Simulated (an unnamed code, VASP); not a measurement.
# YCBr in two plane-wave programs, part 2 of 2

Wanted: the spread between two codes on one cell, functional and k mesh.

VASP 6.6.1 and the unnamed code.

So far: The starting structure; VASP: single point, PBEsol; the unnamed code: single point, PBEsol.

**4. Comparison**

Known differences besides the potentials themselves: the cutoff is 420 eV in the unnamed code and 480 eV in VASP (PREC = Normal); the unnamed code makes its cores anew for this functional, VASP keeps those of its PBE data sets; VASP leaves aspherical gradient terms in its spheres out (LASPH is not set), the unnamed code keeps them. Total energies have different zeros and are not compared.

Compared:

```csv
quantity,unnamed code,VASP,difference
"work function, lower of the two faces (eV)",4.55,4.56,0.00
"work function, higher of the two faces (eV)",4.55,4.56,0.00
```

Forces (eV/Å; atoms numbered as in POSCAR):

| atom | unnamed code x, y, z | VASP x, y, z |
| --- | --- | --- |
| Br1 | -0.004, -0.002, -0.196 | -0.003, -0.002, -0.193 |
| Br2 | 0.004, 0.002, 0.196 | 0.003, 0.002, 0.193 |
| Y3 | 0.061, 0.033, -0.078 | 0.057, 0.031, -0.082 |
| Y4 | -0.061, -0.033, 0.078 | -0.057, -0.031, 0.082 |
| C5 | -0.035, -0.019, -0.060 | 0.064, 0.035, 0.017 |
| C6 | 0.035, 0.019, 0.060 | -0.064, -0.035, -0.017 |

The forces differ by 46 meV/Å r.m.s., which is 58.9 % of the r.m.s. force of 0.08 eV/Å (both taken over all components). VASP's log warns that it found no field-free region in the vacuum, so its work functions are uncertain.

**5. What the set-up changes**

Further runs change the set-up of one program: the unnamed code's method, potentials or start, or VASP's data sets, cutoff or form of LDA. The table gives the unnamed code less VASP for each quantity, since a change that brings one quantity closer may part another.

```
                                        run  r.m.s. force difference (meV/Å)  work function, lower of the two faces (eV)  work function, higher of the two faces (eV)
                                   as above                               46                                     -0.0045                                      -0.0040
                       cores kept as stored                               43                                     -0.0051                                      -0.0046
   unnamed's larger PAW set (cutoff 800 eV)                               45                                     -0.0057                                      -0.0042
norm-conserving potentials (cutoff 1116 eV)                              8.9                                     -0.0043                                      -0.0039
```

Wall times of the further runs, in the table's order: the unnamed code 3.5 s, the unnamed code 12 s and the unnamed code 12 s, on 4 threads of Intel Xeon Platinum 8488C (Sapphire Rapids), shared host.

**6. VASP: single point, LDA**

A single point gives forces, pressure and levels at one fixed geometry, so differences don't come from the geometry; what else differs is listed under the comparison.

File INCAR:

```
SYSTEM = YCBr
PREC = Normal
ENCUT = 480
EDIFF = 1E-06
NELM = 120
ISMEAR = 0
SIGMA = 0.05
LREAL = .FALSE.
ALGO = Normal
GGA = CA
NBANDS = 28
LORBIT = 11
LWAVE = .FALSE.
LCHARG = .FALSE.
KPAR = 4
IDIPOL = 3
LDIPOL = .TRUE.
DIPOL = 0.5 0.5 0.5
LVHAR = .TRUE.
LVACPOTAV = .TRUE.
```

File POSCAR:

```
YCBr
1.0
    3.9741195070      0.0000000000      0.0000000000
    2.1680764830      3.3306261000      0.0000000000
    0.0000000000      0.0000000000     21.6675556976
Br Y C
2 2 2
Direct
    0.4807442180      0.4807442180      0.6538603570
    0.0462049410      0.0462049410      0.3461396430
    0.1361383490      0.1361383490      0.5672032610
    0.3908108100      0.3908108100      0.4327967390
    0.8419816560      0.8419816560      0.5174841820
    0.6849675040      0.6849675040      0.4825158180
```

File KPOINTS:

```
Automatic mesh
0
Gamma
8 8 1
0 0 0
```

PAW data sets: Br, Y_sv and C (PBE family, release 64).

Run with:

```
$ mpirun -np 4 vasp_std
```

Numbers of over 12 decimals in the logs are rounded to 6 here.

What it wrote:

```text
[banner, memory and clock lines left out]
running    4 mpi-ranks, on    1 nodes
[...]
[... a notice as in an earlier step ...]

 LDA part: xc-table for (Slater(with rela. corr.)+CA(PZ))
 , standard interpolation
 POSCAR, INCAR and KPOINTS ok, starting setup
[...]
entering main loop
       N       E                     dE             d eps       ncg     rms          rms(c)
DAV:   1     0.301879131971E+03    0.30188E+03   -0.19262E+04  1352   0.123E+03
DAV:   2    -0.121816307578E+02   -0.31406E+03   -0.30871E+03  1504   0.294E+02
DAV:   3    -0.493949057297E+02   -0.37213E+02   -0.36932E+02  1808   0.846E+01
DAV:   4    -0.515915852099E+02   -0.21967E+01   -0.21918E+01  1904   0.205E+01
[...]
DAV:  20    -0.451909242908E+02   -0.45522E-05   -0.13090E-07   860   0.151E-03    0.714E-04
DAV:  21    -0.451909267669E+02   -0.24760E-05   -0.19780E-07   952   0.155E-03    0.404E-04
DAV:  22    -0.451909272426E+02   -0.47575E-06   -0.25593E-08   836   0.731E-04
 [... a notice as in an earlier step ...]

   1 F= -.45190927E+02 E0= -.45188183E+02  d E =-.548908E-02
```

From OUTCAR (step 6):

```text
  Total       -3.4512727     -3.4922523     -3.0919677      0.0314766     -0.0039755     -0.0073315
  in kB      -19.2802710    -19.5092002    -17.2730410      0.1758419     -0.0222087     -0.0409568
  external PRESSURE =     -18.6875041 kB  Pullay stress =       0.0000000 kB

 POSITION                                       TOTAL-FORCE (eV/Angst)
 -----------------------------------------------------------------------------------
      2.95283      1.60118     14.16756         0.007716      0.004184     -0.379452
      0.28380      0.15389      7.50000        -0.007716     -0.004184      0.379452
      0.83619      0.45343     12.28991         0.044535      0.024149     -0.113065
      2.40044      1.30164      9.37765        -0.044535     -0.024149      0.113065
      5.17162      2.80433     11.21262        -0.249103     -0.135077     -0.245188
      4.20720      2.28137     10.45494         0.249103      0.135077      0.245188
 -----------------------------------------------------------------------------------
    total drift:                                0.000036      0.000020      0.000032

  FREE ENERGIE OF THE ION-ELECTRON SYSTEM (eV)
  ---------------------------------------------------
  free  energy   TOTEN  =       -45.1909272426 eV

  energy  without entropy=      -45.1854381591  energy(sigma->0) =      -45.18818270

[... 2 parts as in an earlier step ...]

[... 1 further part left out ...]
[key lines of the parts left out:]
E-fermi :  -1.0846
```

**7. The unnamed code: single point, LDA**

The same cell, functional (in two slightly different forms), mesh and smearing now go to the unnamed code, which takes its cutoff from its data sets.

File input.yaml:

```yaml
crystal:
  lattice:
    - [3.974119507, 0.0, 0.0]
    - [2.168076483, 3.3306261, 0.0]
    - [0.0, 0.0, 21.6675556976]
  atoms:
    - { symbol: Br, position: [0.480744218, 0.480744218, 0.653860357] }
    - { symbol: Br, position: [0.046204941, 0.046204941, 0.346139643] }
    - { symbol: "Y", position: [0.136138349, 0.136138349, 0.567203261] }
    - { symbol: "Y", position: [0.39081081, 0.39081081, 0.432796739] }
    - { symbol: C, position: [0.841981656, 0.841981656, 0.517484182] }
    - { symbol: C, position: [0.684967504, 0.684967504, 0.482515818] }
hamiltonian:
  xc: lda
  pseudopotentials: { kind: paw }
kpoints:
  mp_grid: { grid: [8, 8, 1] }
scf:
  occupations: { method: gaussian, width: 0.05 }
  n_extra_bands: 5
efield:
  axis: 3
  dipole_correction: true
  ramp_width: 0.04
output:
  forces: true
  eigenvalues: true
```

Run with:

```
$ dft run input.yaml --threads 4 --pin off --max-ram 9216MiB --backend cpu --events-out ev --progress --plain --runs-dir out
```

What it wrote:

```text
[...]
Crystal: 6 atoms, lattice volume = 286.798 Å³
Basis set: ecut = 420 eV, 5633 PW (Γ)
Bands: 27, of which v1, the nominal top of the filled ones, is band 22 counted from 1 (21 counted from 0)
Symmetry: 2 space group operations
k-points: 21 of 64 (time reversal used)
[...]
k-point 1: bands = [... 18 lower, -2.2558, -2.0966, -2.0260, 0.2575, 0.9223, 2.0023, 3.3573, 3.6158, ... 1 higher]
  k-point 2: bands = [... 18 lower, -2.6510, -2.3507, -2.1809, -0.3665, 1.4704, 2.6731, 3.3131, 3.8900, ... 1 higher]
  k-point 20: bands = [... 18 lower, -2.4190, -2.2852, -1.9660, 0.4820, 2.9647, 3.1813, 3.8730, 4.1179, ... 1 higher]
[key lines of the parts left out:]
SCF converged after 8 iterations
Free energy (F): -13371.414683 eV
Fermi energy:    0.947043 eV
Dipole field:    D = 0.000007 V/Å  (p = 0.000011 e·Å, saw-weighted, corrected)
Work function:   Φ+ = 4.7811 eV   Φ− = 4.7812 eV
```

Wall time 2.4 s (4 threads of Intel Xeon Platinum 8488C (Sapphire Rapids), shared host); peak memory 0.61 GiB.

**8. Side by side**

What differs besides the data sets and the points named for the pairs above, as far as they apply: the two LDA forms differ slightly; VASP's log shows a relativistic correction to its local exchange, the unnamed code's none. Total energies have different zeros and are not compared.

Both answers:

| quantity | unnamed code | VASP | difference |
| --- | --- | --- | --- |
| work function, lower of the two faces (eV) | 4.78 | 4.79 | -0.01 |
| work function, higher of the two faces (eV) | 4.78 | 4.79 | -0.01 |

Forces (eV/Å; atoms numbered as in POSCAR):

| atom | unnamed code x, y, z | VASP x, y, z |
| --- | --- | --- |
| Br1 | 0.011, 0.006, -0.396 | 0.008, 0.004, -0.379 |
| Br2 | -0.011, -0.006, 0.396 | -0.008, -0.004, 0.379 |
| Y3 | 0.032, 0.017, -0.126 | 0.045, 0.024, -0.113 |
| Y4 | -0.032, -0.017, 0.126 | -0.045, -0.024, 0.113 |
| C5 | -0.327, -0.177, -0.304 | -0.249, -0.135, -0.245 |
| C6 | 0.327, 0.177, 0.304 | 0.249, 0.135, 0.245 |

The forces differ by 36 meV/Å r.m.s., which is 19.9 % of the r.m.s. force of 0.18 eV/Å (both taken over all components). VASP's log warns that it found no field-free region in the vacuum, so its work functions are uncertain.

**9. Other set-ups**

Further runs change the set-up of one program: the unnamed code's method, potentials or start, or VASP's data sets, cutoff or form of LDA. The table gives the unnamed code less VASP for each quantity, since a change that brings one quantity closer may part another.

| run | r.m.s. force difference (meV/Å) | work function, lower of the two faces (eV) | work function, higher of the two faces (eV) |
| --- | --- | --- | --- |
| as above | 36 | -0.012 | -0.011 |
| cores kept as stored | 25 | -0.013 | -0.013 |
| unnamed code's larger PAW set (cutoff 800 eV) | 34 | -0.013 | -0.012 |
| norm-conserving potentials (cutoff 1116 eV) | 15 | -0.013 | -0.012 |

Wall times of the further runs, in the table's order: the unnamed code 3.4 s, the unnamed code 16 s and the unnamed code 10 s, on 4 threads of Intel Xeon Platinum 8488C (Sapphire Rapids), shared host.

**10. The unnamed code: single point, RPBE**

A single point gives forces, pressure and levels at one fixed geometry, so differences don't come from the geometry; what else differs is listed under the comparison.

Changes to input.yaml since step 7:

```diff
@@ -13,3 +13,3 @@
 hamiltonian:
-  xc: lda
+  xc: rpbe
   pseudopotentials: { kind: paw }
```

What it wrote:

```text
[...]
Crystal: 6 atoms, lattice volume = 286.798 Å³
Basis set: ecut = 420 eV, 5633 PW (Γ), exchange–correlation on 54×54×300 points (8 copies of the dense FFT grid, shifted against one another)
Bands: 27, of which v1, the nominal top of the filled ones, is band 22 counted from 1 (21 counted from 0)
Symmetry: 2 space group operations
[...]
k-point 1: bands = [... 18 lower, -1.9397, -1.7926, -1.7143, 0.6884, 1.3534, 2.5089, 3.8745, 4.0961, ... 1 higher]
  k-point 2: bands = [... 18 lower, -2.3171, -2.0416, -1.8563, 0.0658, 1.9098, 3.1668, 3.8175, 4.3317, ... 1 higher]
  k-point 20: bands = [... 18 lower, -2.1125, -1.9791, -1.6019, 1.0025, 3.4170, 3.7052, 4.3015, 4.5533, ... 1 higher]
[key lines of the parts left out:]
SCF converged after 8 iterations
Free energy (F): -13800.875920 eV
Fermi energy:    1.401772 eV
Dipole field:    D = 0.000000 V/Å  (p = 0.000000 e·Å, saw-weighted, corrected)
Work function:   Φ+ = 4.3572 eV   Φ− = 4.3572 eV
```

It took 2.5 s on 4 threads; peak memory 0.64 GiB; 9.2 s of CPU time.

**11. VASP: single point, RPBE**

The same cell, functional, mesh and smearing now go to VASP, with its own data sets and cutoff.

Changes to INCAR since step 6:

```diff
@@ -9,3 +9,3 @@
 ALGO = Normal
-GGA = CA
+GGA = RP
 NBANDS = 28
```

POSCAR is that of step 6.

KPOINTS is that of step 6.

Run with:

```
$ mpirun -np 4 vasp_std
```

What it wrote:

```text
[banner, memory and clock lines left out]
running    4 mpi-ranks, on    1 nodes
[...]
[... a notice as in an earlier step ...]

 LDA part: xc-table for (Slater+PW92), standard interpolation
 POSCAR, INCAR and KPOINTS ok, starting setup
[...]
entering main loop
       N       E                     dE             d eps       ncg     rms          rms(c)
DAV:   1     0.307581451226E+03    0.30758E+03   -0.19252E+04  1352   0.123E+03
DAV:   2    -0.643280731685E+01   -0.31401E+03   -0.30832E+03  1508   0.294E+02
DAV:   3    -0.433970376515E+02   -0.36964E+02   -0.36687E+02  1808   0.843E+01
DAV:   4    -0.455197421843E+02   -0.21227E+01   -0.21182E+01  1876   0.202E+01
[...]
DAV:  20    -0.391772056792E+02   -0.14116E-05   -0.15198E-07   848   0.191E-03    0.517E-04
DAV:  21    -0.391772068448E+02   -0.11656E-05   -0.80925E-08   864   0.116E-03    0.572E-04
DAV:  22    -0.391772072226E+02   -0.37776E-06   -0.29869E-08   840   0.730E-04
 [... a notice as in an earlier step ...]

   1 F= -.39177207E+02 E0= -.39174576E+02  d E =-.526327E-02
```

Hardware: 4 MPI ranks of AMD EPYC 7R43 (Zen 3), shared host.

From OUTCAR (step 11):

```text
  Total        2.4149310      2.1164094      1.8037214      0.2292963      0.1489333      0.2746562
  in kB       13.4908273     11.8231595     10.0763519      1.2809461      0.8320043      1.5343460
  external PRESSURE =      11.7967796 kB  Pullay stress =       0.0000000 kB

 POSITION                                       TOTAL-FORCE (eV/Angst)
 -----------------------------------------------------------------------------------
      2.95283      1.60118     14.16756        -0.007436     -0.004032      0.270914
      0.28380      0.15389      7.50000         0.007436      0.004032     -0.270914
      0.83619      0.45343     12.28991         0.018265      0.009904     -0.059856
      2.40044      1.30164      9.37765        -0.018265     -0.009904      0.059856
      5.17162      2.80433     11.21262         0.357093      0.193635      0.265585
      4.20720      2.28137     10.45494        -0.357093     -0.193635     -0.265585
 -----------------------------------------------------------------------------------
    total drift:                                0.000070      0.000038      0.000027

  FREE ENERGIE OF THE ION-ELECTRON SYSTEM (eV)
  ---------------------------------------------------
  free  energy   TOTEN  =       -39.1772072226 eV

  energy  without entropy=      -39.1719439559  energy(sigma->0) =      -39.17457559

[... 2 parts as in an earlier step ...]

[... 1 further part left out ...]
[key lines of the parts left out:]
E-fermi :  -0.6313
```

**12. Side by side**

The two programs side by side:

| quantity | unnamed code | VASP | difference |
| --- | --- | --- | --- |
| work function, lower of the two faces (eV) | 4.36 | 4.36 | -0.01 |
| work function, higher of the two faces (eV) | 4.36 | 4.36 | -0.01 |

Forces (eV/Å; atoms numbered as in POSCAR):

```csv
atom,"unnamed code x, y, z","VASP x, y, z"
Br1,"-0.010, -0.005, 0.274","-0.007, -0.004, 0.271"
Br2,"0.010, 0.005, -0.274","0.007, 0.004, -0.271"
Y3,"0.028, 0.015, -0.054","0.018, 0.010, -0.060"
Y4,"-0.028, -0.015, 0.054","-0.018, -0.010, 0.060"
C5,"0.248, 0.135, 0.181","0.357, 0.194, 0.266"
C6,"-0.248, -0.135, -0.181","-0.357, -0.194, -0.266"
```

The forces differ by 50 meV/Å r.m.s., which is 26.8 % of the r.m.s. force of 0.19 eV/Å (both taken over all components). VASP's log warns that it found no field-free region in the vacuum, so its work functions are uncertain.

**13. Other set-ups**

Further runs change the set-up of one program: the unnamed code's method, potentials or start, or VASP's data sets, cutoff or form of LDA. The table gives the unnamed code less VASP for each quantity, since a change that brings one quantity closer may part another.

| run | r.m.s. force difference (meV/Å) | work function, lower of the two faces (eV) | work function, higher of the two faces (eV) |
| --- | --- | --- | --- |
| as above | 50 | -0.0052 | -0.0051 |
| cores kept as stored | 52 | -0.0047 | -0.0047 |
| unnamed code's larger PAW set (cutoff 800 eV) | 52 | -0.0060 | -0.0056 |
| norm-conserving potentials (cutoff 1116 eV) | 142 | -0.0069 | -0.0068 |

Wall times of the further runs, in the table's order: the unnamed code 3.5 s, the unnamed code 12 s and the unnamed code 11 s, on 4 threads of Intel Xeon Platinum 8488C (Sapphire Rapids), shared host.

**14. Results**

| Property | Result |
| --- | --- |
| r.m.s. force difference (single point, PBEsol) | 46 meV/Å |
| r.m.s. force difference (single point, LDA) | 36 meV/Å |
| r.m.s. force difference (single point, RPBE) | 50 meV/Å |

In words: The r.m.s. force difference is 50 meV/Å (single point, RPBE), beyond the 12 meV/Å picked in this series as the mark of a large difference. Single point, PBEsol, the unnamed code's larger PAW set (cutoff 800 eV): the difference in work function, lower of the two faces goes from -0.0045 to -0.0057 eV. Single point, PBEsol, norm-conserving potentials (cutoff 1116 eV): r.m.s. force difference goes from 46 to 8.9 meV/Å. Single point, LDA, cores kept as stored: r.m.s. force difference goes from 36 to 25 meV/Å. Single point, LDA, norm-conserving potentials (cutoff 1116 eV): r.m.s. force difference goes from 36 to 15 meV/Å. Single point, RPBE, norm-conserving potentials (cutoff 1116 eV): r.m.s. force difference goes from 50 to 142 meV/Å; the difference in work function, lower of the two faces goes from -0.0052 to -0.0069 eV; the difference in work function, higher of the two faces goes from -0.0051 to -0.0068 eV. 3 further runs of this series are not shown here. How closely two codes agree says nothing of how well the functional describes the real material.

[Lines on the potential files, build, host, timing and source positions are cut from VASP's logs without a mark.]

[Logs are printed without paths, hosts, clocks, repeated set-up lines and the standing remarks that a program may print on its own settings, such as how far it seeks lower states.]

[Hosts, paths, dates, database ids (printed as entryN), source tags and the programs' standing remarks are cut or masked in the printed files.]
